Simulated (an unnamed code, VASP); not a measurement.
## Co: VASP beside the unnamed code

Wanted: the spread between two codes on one cell, functional and k mesh. The cell is a member of a volume series, scaled by 0.98 from a relaxed one, so a pressure remains.

Method: plane waves, with VASP 6.6.1 beside it; zone-centre phonons at LDA, in the unnamed code.

## Step 1: The structure

The structure is hexagonal, space group P6_3/mmc (No. 194). Conventional cell: a = 2.412 Å, b = 2.412 Å, c = 3.883 Å, α = 90.00°, β = 90.00°, γ = 120.00°. Nearest to Co lie 12 Co at 2.39 to 2.41 Å.

As a file:

```cif
data_structure
_symmetry_space_group_name_H-M 'P6_3/mmc'
_symmetry_Int_Tables_number 194
_cell_length_a 2.4116
_cell_length_b 2.4116
_cell_length_c 3.8829
_cell_angle_alpha 90.000
_cell_angle_beta 90.000
_cell_angle_gamma 120.000
_cell_volume 19.56
loop_
_atom_site_label
_atom_site_type_symbol
_atom_site_symmetry_multiplicity
_atom_site_Wyckoff_symbol
_atom_site_fract_x
_atom_site_fract_y
_atom_site_fract_z
_atom_site_occupancy
Co1 Co 2 c 0.33333 0.66667 0.25000 1
```

## Step 2: unnamed code: zone-centre phonons, LDA

The unnamed code runs on its default PAW (the set named soft_2) files.

Second derivatives magnify differences that forces hide, and they need a tight electronic threshold.

The input, input.yaml:

```yaml
crystal:
  lattice:
    - [2.4116362695, 0.0, 0.0]
    - [-1.2058181348, 2.0885382743, 0.0]
    - [0.0, 0.0, 3.8828675191]
  atoms:
    - { symbol: Co, position: [0.33333333, 0.66666667, 0.25], spin: 2.0 }
    - { symbol: Co, position: [0.66666667, 0.33333333, 0.75], spin: 2.0 }
hamiltonian:
  xc: lda
  pseudopotentials: { kind: paw }
magnetization:
  spin_polarized: true
kpoints:
  mp_grid: { grid: [24, 24, 14] }
scf:
  occupations: { method: gaussian, width: 0.05 }
phonons:
  method: dfpt
  qpoints: [[0, 0, 0]]
```

Command:

```
$ dft run input.yaml --threads 4 --pin off --max-ram 9216MiB --backend cpu --events-out ev --progress --plain --runs-dir out
```

Numbers of over 12 decimals in the logs are rounded to 6 here.

What it wrote:

```text
zone centre: on kpoints.mp_grid the ground state, and the responses unless they are solved on pairs of k-points, stand on 1256 of the mesh's 8064 k-points, reduced under 4 symmetry operations, with k and −k counted as one. Each operation leaves every solved displacement unchanged or reverses it
Engine: dft, aarch64-unknown-linux-gnu
Pseudopotentials: kind: paw
Pseudopotential: Co, paw, valence charge 17, recommended cutoff 420 eV (normal), Co.paw
Functional definition: SPW92
  exchange = slater_x
  correlation = pw_c
Crystal: 2 atoms, lattice volume = 19.557 Å³
Basis set: ecut = 420 eV, 379 PW (Γ), exchange–correlation on 36×36×60 points (8 copies of the dense FFT grid, shifted against one another)
Bands: 23, of which v1, the nominal top of the filled ones, is band 17 counted from 1 (16 counted from 0)
Symmetry: 24 space group operations
Space group: P63/mmc (ITA 194), of the structure as read, at distance tolerance 2.7e-5 Å
Magnetic group: BNS 194.263 (UNI 1493), of the structure as read, at distance tolerance 2.7e-5 Å
k-points: 488 of 8064
Non-local potential: Co, projectors of the file, l = 0: 3, l = 1: 2, l = 2: 3, l = 3: 1
PAW form: soft (Blöchl's): semilocal exchange-correlation on the pseudo side does not see the compensation charge
PAW frozen core: Co, regenerated for the run's functional, and the local potential with it (the file was generated under x = pbe(κ = 0.804, μ = 0.219515), c = pbe(β = 0.066725))
PAW one-centre angular grid: Co, 590 points (default); XC on 64 Gauss nodes
Initial density: superposition of atomic densities (chi_scale 0.1, normalization cell)
Starting moments: Σ|m| = 4 μB on 2 of 2 sites
Initial wavefunctions: pseudopotential atomic-orbital guess
Functional: x = slater, c = lda
SCF 1 converged in 11 iterations: F = -10125.527376 eV  dr2 = 7.50e-11
  greatest PAW one-centre occupation: 1.002 electrons in one spin orbital (limit 2), on the Co atom at site 1 (counted from 0), in its partial waves of l = 1
a single point of the input's cell can leave the moments in the input for a lower state (scf.lower_state_search): this run first made a single point of its cell. This run's own SCFs start from the density of the state that the single point found, with the moments in the input. The single point stayed on the moments in the input.
k-points: 1256 of 8064 (irreducible under 4 space group operations, time reversal used)
Initial density: read from a saved state, or passed on in memory by an earlier SCF of this step, an earlier step, the calling program or the single point that the run made first
Stability of the state it starts from, as read at its close in the collinear treatment: not read negative (Ritz values of 1 − χ₀K, real part plus size of imaginary part, from 0.84 to 0.92, by its mixing steps under the symmetry group of the SCF that read it); its run was given moments
Starting moments: Σ|m| = 4 μB on 2 of 2 sites; this step starts from the density that it was given
iter 1 solved again at ethr=3.47e-9 eV; its pass at ethr=3.10e-3 eV (dr2=1.18e-6 eV) is discarded
SCF iter   1: F=—  HF=-10125.527376 eV  |F-HF|=—  |Δ(HF+E_count)|=         —  Δρ=8.39e-7 (↑6.46e-7 ↓8.39e-7)  dr2=8.91e-11  dr2_m=7.16e-12  M=2.993 μB ∫|m|=3.179 μB  β_m=0.65  ethr=3.47e-9  ⟨swp⟩=4.1  Hψ=431438  notcnv=0
preconditioner: auto → none  [metal: Δε(μ)=0.000 eV  Ē_g=10.362 eV  σ=0.050 eV  W_gap=0.00  n_scr=2 (ndim 8)  ℏωp=35.6 eV  f_vac=0.000  D(μ)=1.54/eV (n_scr^D=22)]
SCF iter   2: F=—  HF=-10125.527376 eV  |F-HF|=—  |Δ(HF+E_count)|=   2.67e-8  Δρ=2.23e-7 (↑2.23e-7 ↓1.96e-7)  dr2=2.53e-11  dr2_m=5.43e-13  M=2.993 μB ∫|m|=3.179 μB  β_m=0.45  ethr=1.00e-12  ⟨swp⟩=2.6  Hψ=109771  notcnv=0
SCF iter   3: F=—  HF=-10125.527376 eV  |F-HF|=—  |Δ(HF+E_count)|=  2.18e-11  Δρ=1.94e-7 (↑1.94e-7 ↓1.16e-7)  dr2=3.80e-12  dr2_m=6.71e-13  M=2.993 μB ∫|m|=3.179 μB  β_m=0.45  ethr=1.00e-12  ⟨swp⟩=1.0  Hψ=57776  notcnv=0
SCF iter   4: F=—  HF=-10125.527376 eV  |F-HF|=—  |Δ(HF+E_count)|=  1.64e-11  Δρ=8.81e-8 (↑6.81e-8 ↓8.81e-8)  dr2=3.06e-12  dr2_m=2.34e-13  M=2.993 μB ∫|m|=3.179 μB  β_m=0.68  ethr=1.00e-12  ⟨swp⟩=1.0  Hψ=57776  notcnv=0
SCF iter   5: F=—  HF=-10125.527376 eV  |F-HF|=—  |Δ(HF+E_count)|=  2.00e-11  Δρ=7.81e-8 (↑3.78e-8 ↓7.81e-8)  dr2=1.51e-12  dr2_m=2.49e-13  M=2.993 μB ∫|m|=3.179 μB  β_m=0.83  ethr=1.00e-12  ⟨swp⟩=1.0  Hψ=57776  notcnv=0
SCF iter   6: F=-10125.527376 eV  HF=-10125.527376 eV  |F-HF|=0.00e0  |Δ(HF+E_count)|=  1.09e-11  Δρ=3.41e-8 (↑1.35e-8 ↓3.41e-8)  dr2=2.14e-13  dr2_m=5.56e-14  M=2.993 μB ∫|m|=3.179 μB  ethr=1.00e-12  ⟨swp⟩=4.0  Hψ=227928  notcnv=0
SCF 2 converged in 6 iterations: F = -10125.527376 eV  dr2 = 2.14e-13
DFPT response loops at Γ: preconditioner auto → Kerker (q_TF=auto, 2.992 Å⁻¹) (partly filled bands, converged f_vac=0.000); β = 1.00, the filter's whole step (`scf.mixing.beta` (0.30) is not read by the response loops under this deck's `scf.mixing.preconditioner`; to damp them name `kerker` or `kerker_dos`, under which they read `scf.mixing.beta`, and type it under 1.00, their step now; both keys bind the ground state too); Broyden in place of MSR1
SCF converged after 6 iterations
Magnetization: 2.9928 μB (18.4964 up, 15.5036 down)
Absolute magnetization: 3.1802 μB (∫|ρ↑−ρ↓|, with the PAW one-centre terms)
Spin contamination: 0.0296 ħ² per cell (⟨S²⟩ above its minimum at these occupations)
Per-site moments (μB) at R_I (Å): [(1.539715, 0.985506), (1.539715, 0.985506)]
Free energy (F): -10125.527376 eV
Harris-Foulkes:  -10125.527376 eV  (|F-HF|=0.00e0)
Internal energy: -10125.525447 eV  (E = F + TS)
E sigma→0 (E₀):  -10125.526412 eV
Entropy (-TS):   -0.001929 eV (-0.965 meV/atom)
Fermi energy:    20.653038 eV
--- Per-component energies (eV) ---
  E_band       = -416.071534
  E_kinetic    = 914.528108
  E_local      = -5374.724926  (includes V_loc(G=0)·N_el)
  E_nonlocal   = 918.722932
  E_hartree    = 2258.723887
  E_xc         = -317.670396
  E_vxc        = -412.440414  (∫ρ·V_xc dr)
  E_paw        = -2905.570591  (= ΣΔE_a)
  E_vpaw       = -979.605040  (= ΣTr[D̂ρ^β])
  E_aug_tail   = 0.000072  (compensation charges beyond the density's cutoff)
  E_ewald      = -5620.371034
  E_core_change = 0.836501  (= ΣΔE_core)
  E_smearing   = -0.001929  (= −TS)
  E_closure    = -0.000000  (closes the sum)
  Σ components = -10125.527376   (vs F -10125.527376, Δ=0.00e0)
--- Band table (eV; the first three rows and the last of 2512) ---
  k-point 0 ↑: bands = [... 13 lower, 18.3990, 18.3990, 18.8060, 18.8060, 20.1518, 20.1518, 20.5103, 28.0680, ... 2 higher]
  k-point 1 ↑: bands = [... 13 lower, 18.3810, 18.3810, 18.8481, 18.8481, 20.1495, 20.1495, 20.2933, 28.3872, ... 2 higher]
  k-point 2 ↑: bands = [... 13 lower, 18.3301, 18.3301, 18.9595, 18.9595, 19.7478, 20.1401, 20.1401, 29.2458, ... 2 higher]
  k-point 1255 ↓: bands = [... 13 lower, 18.7630, 20.2674, 20.2674, 22.0224, 22.0224, 24.5475, 24.5475, 32.6248, ... 2 higher]
--- Phonons (Γ-DFPT): 2 representative perturbations + reference, on 1256 of 8064 k-points (Σ response iterations 6) ---
  k mesh reduced under 4 symmetry operations, with k and −k counted as one. Each operation leaves every solved displacement unchanged or reverses it
  ASR residual: 3.313e-5 → 0.000e0 eV/Å²; symmetrization residual: 1.522e-9 eV/Å²
  ASR residual per site (eV/Å²): 3.31e-5 3.31e-5
  Γ frequencies (cm⁻¹): 0.00 0.00 0.00 176.19 176.19 313.55
  non-analytic LO–TO correction: not included (Born effective charges unavailable; polar crystals: no LO–TO splitting at Γ)
--- Phonons (arbitrary-q DFPT): 1 explicit q-point ---
  q = [0, 0, 0] (of the zone-centre solve; hermiticity 2.86e-10, symmetrization 1.24e-10): -0.00 0.00 0.00 176.19 176.19 313.55
  sum rule: each row above includes the acoustic sum rule's correction from the zone centre's row sums; it moved no ω² by more than (0.39 cm⁻¹)²
```

Elapsed: 79 s, on 4 threads of Arm Neoverse V2, shared host; peak memory 3.1 GiB.

## Step 3: VASP: zone-centre phonons, LDA

The same cell, functional (in two slightly different forms), mesh and smearing now go to VASP, with its own data sets and cutoff.

Lines of VASP's logs that name or quote its potential files are left out.

The input, INCAR:

```
SYSTEM = Co
PREC = Accurate
ENCUT = 500
EDIFF = 1E-08
NELM = 100
ISMEAR = 0
SIGMA = 0.05
LREAL = .FALSE.
ALGO = Normal
GGA = CA
NBANDS = 19
ISPIN = 2
MAGMOM = 2 2
LASPH = .TRUE.
LMAXMIX = 4
LORBIT = 11
LWAVE = .FALSE.
LCHARG = .FALSE.
KPAR = 4
IBRION = 8
ISIF = 2
```

The input, POSCAR:

```
Co
1.0
    2.4116362695      0.0000000000      0.0000000000
   -1.2058181348      2.0885382743      0.0000000000
    0.0000000000      0.0000000000      3.8828675191
Co
2
Direct
    0.3333333300      0.6666666700      0.2500000000
    0.6666666700      0.3333333300      0.7500000000
```

The input, KPOINTS:

```
Automatic mesh
0
Gamma
24 24 14
0 0 0
```

The projector-augmented-wave data sets are Co (LDA family, release 64).

Command:

```
$ mpirun -np 4 vasp_std
```

What it wrote:

```text
[banner, memory and clock lines left out]
running    4 mpi-ranks, on    1 nodes
 distrk:  each k-point on    1 cores,    4 groups
 distr:  one band on    1 cores,    1 groups

 POSCAR found type information on POSCAR Co
 POSCAR found :  1 types and       2 ions
 LDA part: xc-table for (Slater(with rela. corr.)+CA(PZ))
 , standard interpolation
 POSCAR, INCAR and KPOINTS ok, starting setup
 FFT: planning ... GRIDC
 FFT: planning ... GRID_SOFT
 FFT: planning ... GRID
 WAVECAR not read
 entering main loop
       N       E                     dE             d eps       ncg     rms          rms(c)
DAV:   1     0.793161398183E+02    0.79316E+02   -0.79224E+03 39520   0.127E+03
DAV:   2    -0.144489844348E+02   -0.93765E+02   -0.84631E+02 37436   0.222E+02
DAV:   3    -0.184374330052E+02   -0.39884E+01   -0.38344E+01 40985   0.566E+01
DAV:   4    -0.184989057690E+02   -0.61473E-01   -0.61429E-01 46129   0.610E+00
DAV:   5    -0.185005488217E+02   -0.16431E-02   -0.16429E-02 42870   0.925E-01    0.173E+01
DAV:   6    -0.166160462897E+02    0.18845E+01   -0.72992E+00 40949   0.587E+01    0.681E+00
DAV:   7    -0.162957479180E+02    0.32030E+00   -0.10692E+00 43983   0.204E+01    0.415E+00
DAV:   8    -0.162637827325E+02    0.31965E-01   -0.12076E-02 56909   0.114E+00    0.198E+00
DAV:   9    -0.162473500151E+02    0.16433E-01   -0.19340E-03 63173   0.867E-01    0.454E-01
DAV:  10    -0.162465712732E+02    0.77874E-03   -0.37374E-04 47711   0.223E-01    0.837E-02
DAV:  11    -0.162465403654E+02    0.30908E-04   -0.14765E-05 56345   0.419E-02    0.343E-02
DAV:  12    -0.162465344929E+02    0.58725E-05   -0.38772E-06 47302   0.194E-02    0.161E-02
DAV:  13    -0.162465343577E+02    0.13519E-06   -0.85056E-07 56222   0.102E-02    0.460E-03
DAV:  14    -0.162465342027E+02    0.15498E-06   -0.89132E-08 46098   0.379E-03    0.122E-03
DAV:  15    -0.162465341812E+02    0.21467E-07   -0.73237E-09 23044   0.114E-03    0.146E-03
DAV:  16    -0.162465341847E+02   -0.34827E-08   -0.16791E-09 20818   0.648E-04
   1 F= -.16246534E+02 E0= -.16245560E+02  d E =-.194821E-02  mag=     2.9525
 Linear response reoptimize wavefunctions to high precision
DAV:   1    -0.162465341842E+02    0.46361E-09   -0.33515E-10 22531   0.141E-04
DAV:   2    -0.162465341842E+02    0.72760E-11   -0.70053E-11 20401   0.765E-05
 Linear response DOF=           2
 Linear response progress:
  Degree of freedom:   1/  2
       N       E                     dE             d eps       ncg     rms          rms(c)
RMM:   1    -0.160250866393E+00   -0.16025E+00   -0.11729E-01261174   0.241E+00
RMM:   2    -0.157610236919E+00    0.26406E-02   -0.52570E-03278645   0.731E-01    0.498E-01
RMM:   3    -0.156943554492E+00    0.66668E-03   -0.19330E-03296017   0.282E-01    0.237E-01
RMM:   4    -0.156852079899E+00    0.91475E-04   -0.18647E-04315980   0.884E-02    0.613E-02
RMM:   5    -0.156698257090E+00    0.15382E-03   -0.19358E-04310752   0.896E-02    0.322E-02
RMM:   6    -0.156721749539E+00   -0.23492E-04   -0.14929E-05322843   0.353E-02    0.537E-02
RMM:   7    -0.156714910798E+00    0.68387E-05   -0.31859E-06280513   0.200E-02    0.590E-03
RMM:   8    -0.156702570107E+00    0.12341E-04   -0.60843E-07344493   0.507E-03    0.311E-03
RMM:   9    -0.156690951479E+00    0.11619E-04   -0.75211E-08341643   0.175E-03    0.784E-04
RMM:  10    -0.156689577102E+00    0.13744E-05    0.50479E-08359113   0.788E-04    0.257E-04
RMM:  11    -0.156688745831E+00    0.83127E-06   -0.21445E-08357427   0.285E-04    0.112E-04
RMM:  12    -0.156687916315E+00    0.82952E-06    0.87920E-08360834   0.119E-04    0.397E-05
RMM:  13    -0.156687769568E+00    0.14675E-06    0.35968E-08372135   0.663E-05    0.158E-05
RMM:  14    -0.156687745383E+00    0.24184E-07    0.63776E-09370093   0.468E-05    0.734E-06
RMM:  15    -0.156687736792E+00    0.85912E-08   -0.18417E-09367266   0.409E-05    0.296E-06
 first order change of Fermi-energy   0.20499E-05
 force on displaced ion       1 direction 1 :  -3.395   0.001   0.000
 Linear response progress:
  Degree of freedom:   2/  2
       N       E                     dE             d eps       ncg     rms          rms(c)
RMM:   1    -0.187645800146E+00   -0.18765E+00   -0.15295E-01 88981   0.260E+00
RMM:   2    -0.178984606597E+00    0.86612E-02   -0.65655E-03 86988   0.980E-01    0.505E-01
RMM:   3    -0.178997030760E+00   -0.12424E-04   -0.27447E-03 99092   0.334E-01    0.243E-01
RMM:   4    -0.179077646167E+00   -0.80615E-04   -0.26006E-04104997   0.981E-02    0.914E-02
RMM:   5    -0.179388601518E+00   -0.31096E-03   -0.11509E-04 86013   0.101E-01    0.242E-01
RMM:   6    -0.179294917461E+00    0.93684E-04   -0.15064E-04 97002   0.959E-02    0.183E-02
RMM:   7    -0.179334229984E+00   -0.39313E-04   -0.20348E-05112113   0.275E-02    0.706E-03
RMM:   8    -0.179322789180E+00    0.11441E-04    0.14373E-07114990   0.665E-03    0.333E-03
RMM:   9    -0.179313168162E+00    0.96210E-05   -0.37256E-07115830   0.185E-03    0.156E-03
RMM:  10    -0.179310143652E+00    0.30245E-05   -0.16827E-07113945   0.890E-04    0.226E-04
RMM:  11    -0.179310055636E+00    0.88015E-07   -0.10167E-07121893   0.301E-04    0.896E-05
RMM:  12    -0.179309777929E+00    0.27771E-06    0.56634E-08118425   0.118E-04    0.497E-05
RMM:  13    -0.179309321401E+00    0.45653E-06    0.26289E-08121891   0.689E-05    0.120E-05
RMM:  14    -0.179309293492E+00    0.27909E-07    0.42808E-08118970   0.500E-05    0.434E-06
RMM:  15    -0.179309323068E+00   -0.29576E-07    0.29162E-08123646   0.428E-05    0.160E-06
RMM:  16    -0.179309321101E+00    0.19674E-08    0.31436E-08120996   0.396E-05    0.886E-07
 first order change of Fermi-energy   0.38970E-03
 force on displaced ion       1 direction 3 :  -0.000  -0.000 -10.580
 Linear response finished
```

(Part 1 of 2 ends here.)

[Lines on the potential files, build, host, timing and source positions are cut from VASP's logs without a mark.]

[Logs are printed without paths, hosts, clocks, repeated set-up lines and the standing remarks that a program may print on its own settings, such as how far it seeks lower states.]

[Hosts, paths, dates, database ids (printed as entryN), source tags and the programs' standing remarks are cut or masked in the printed files.]
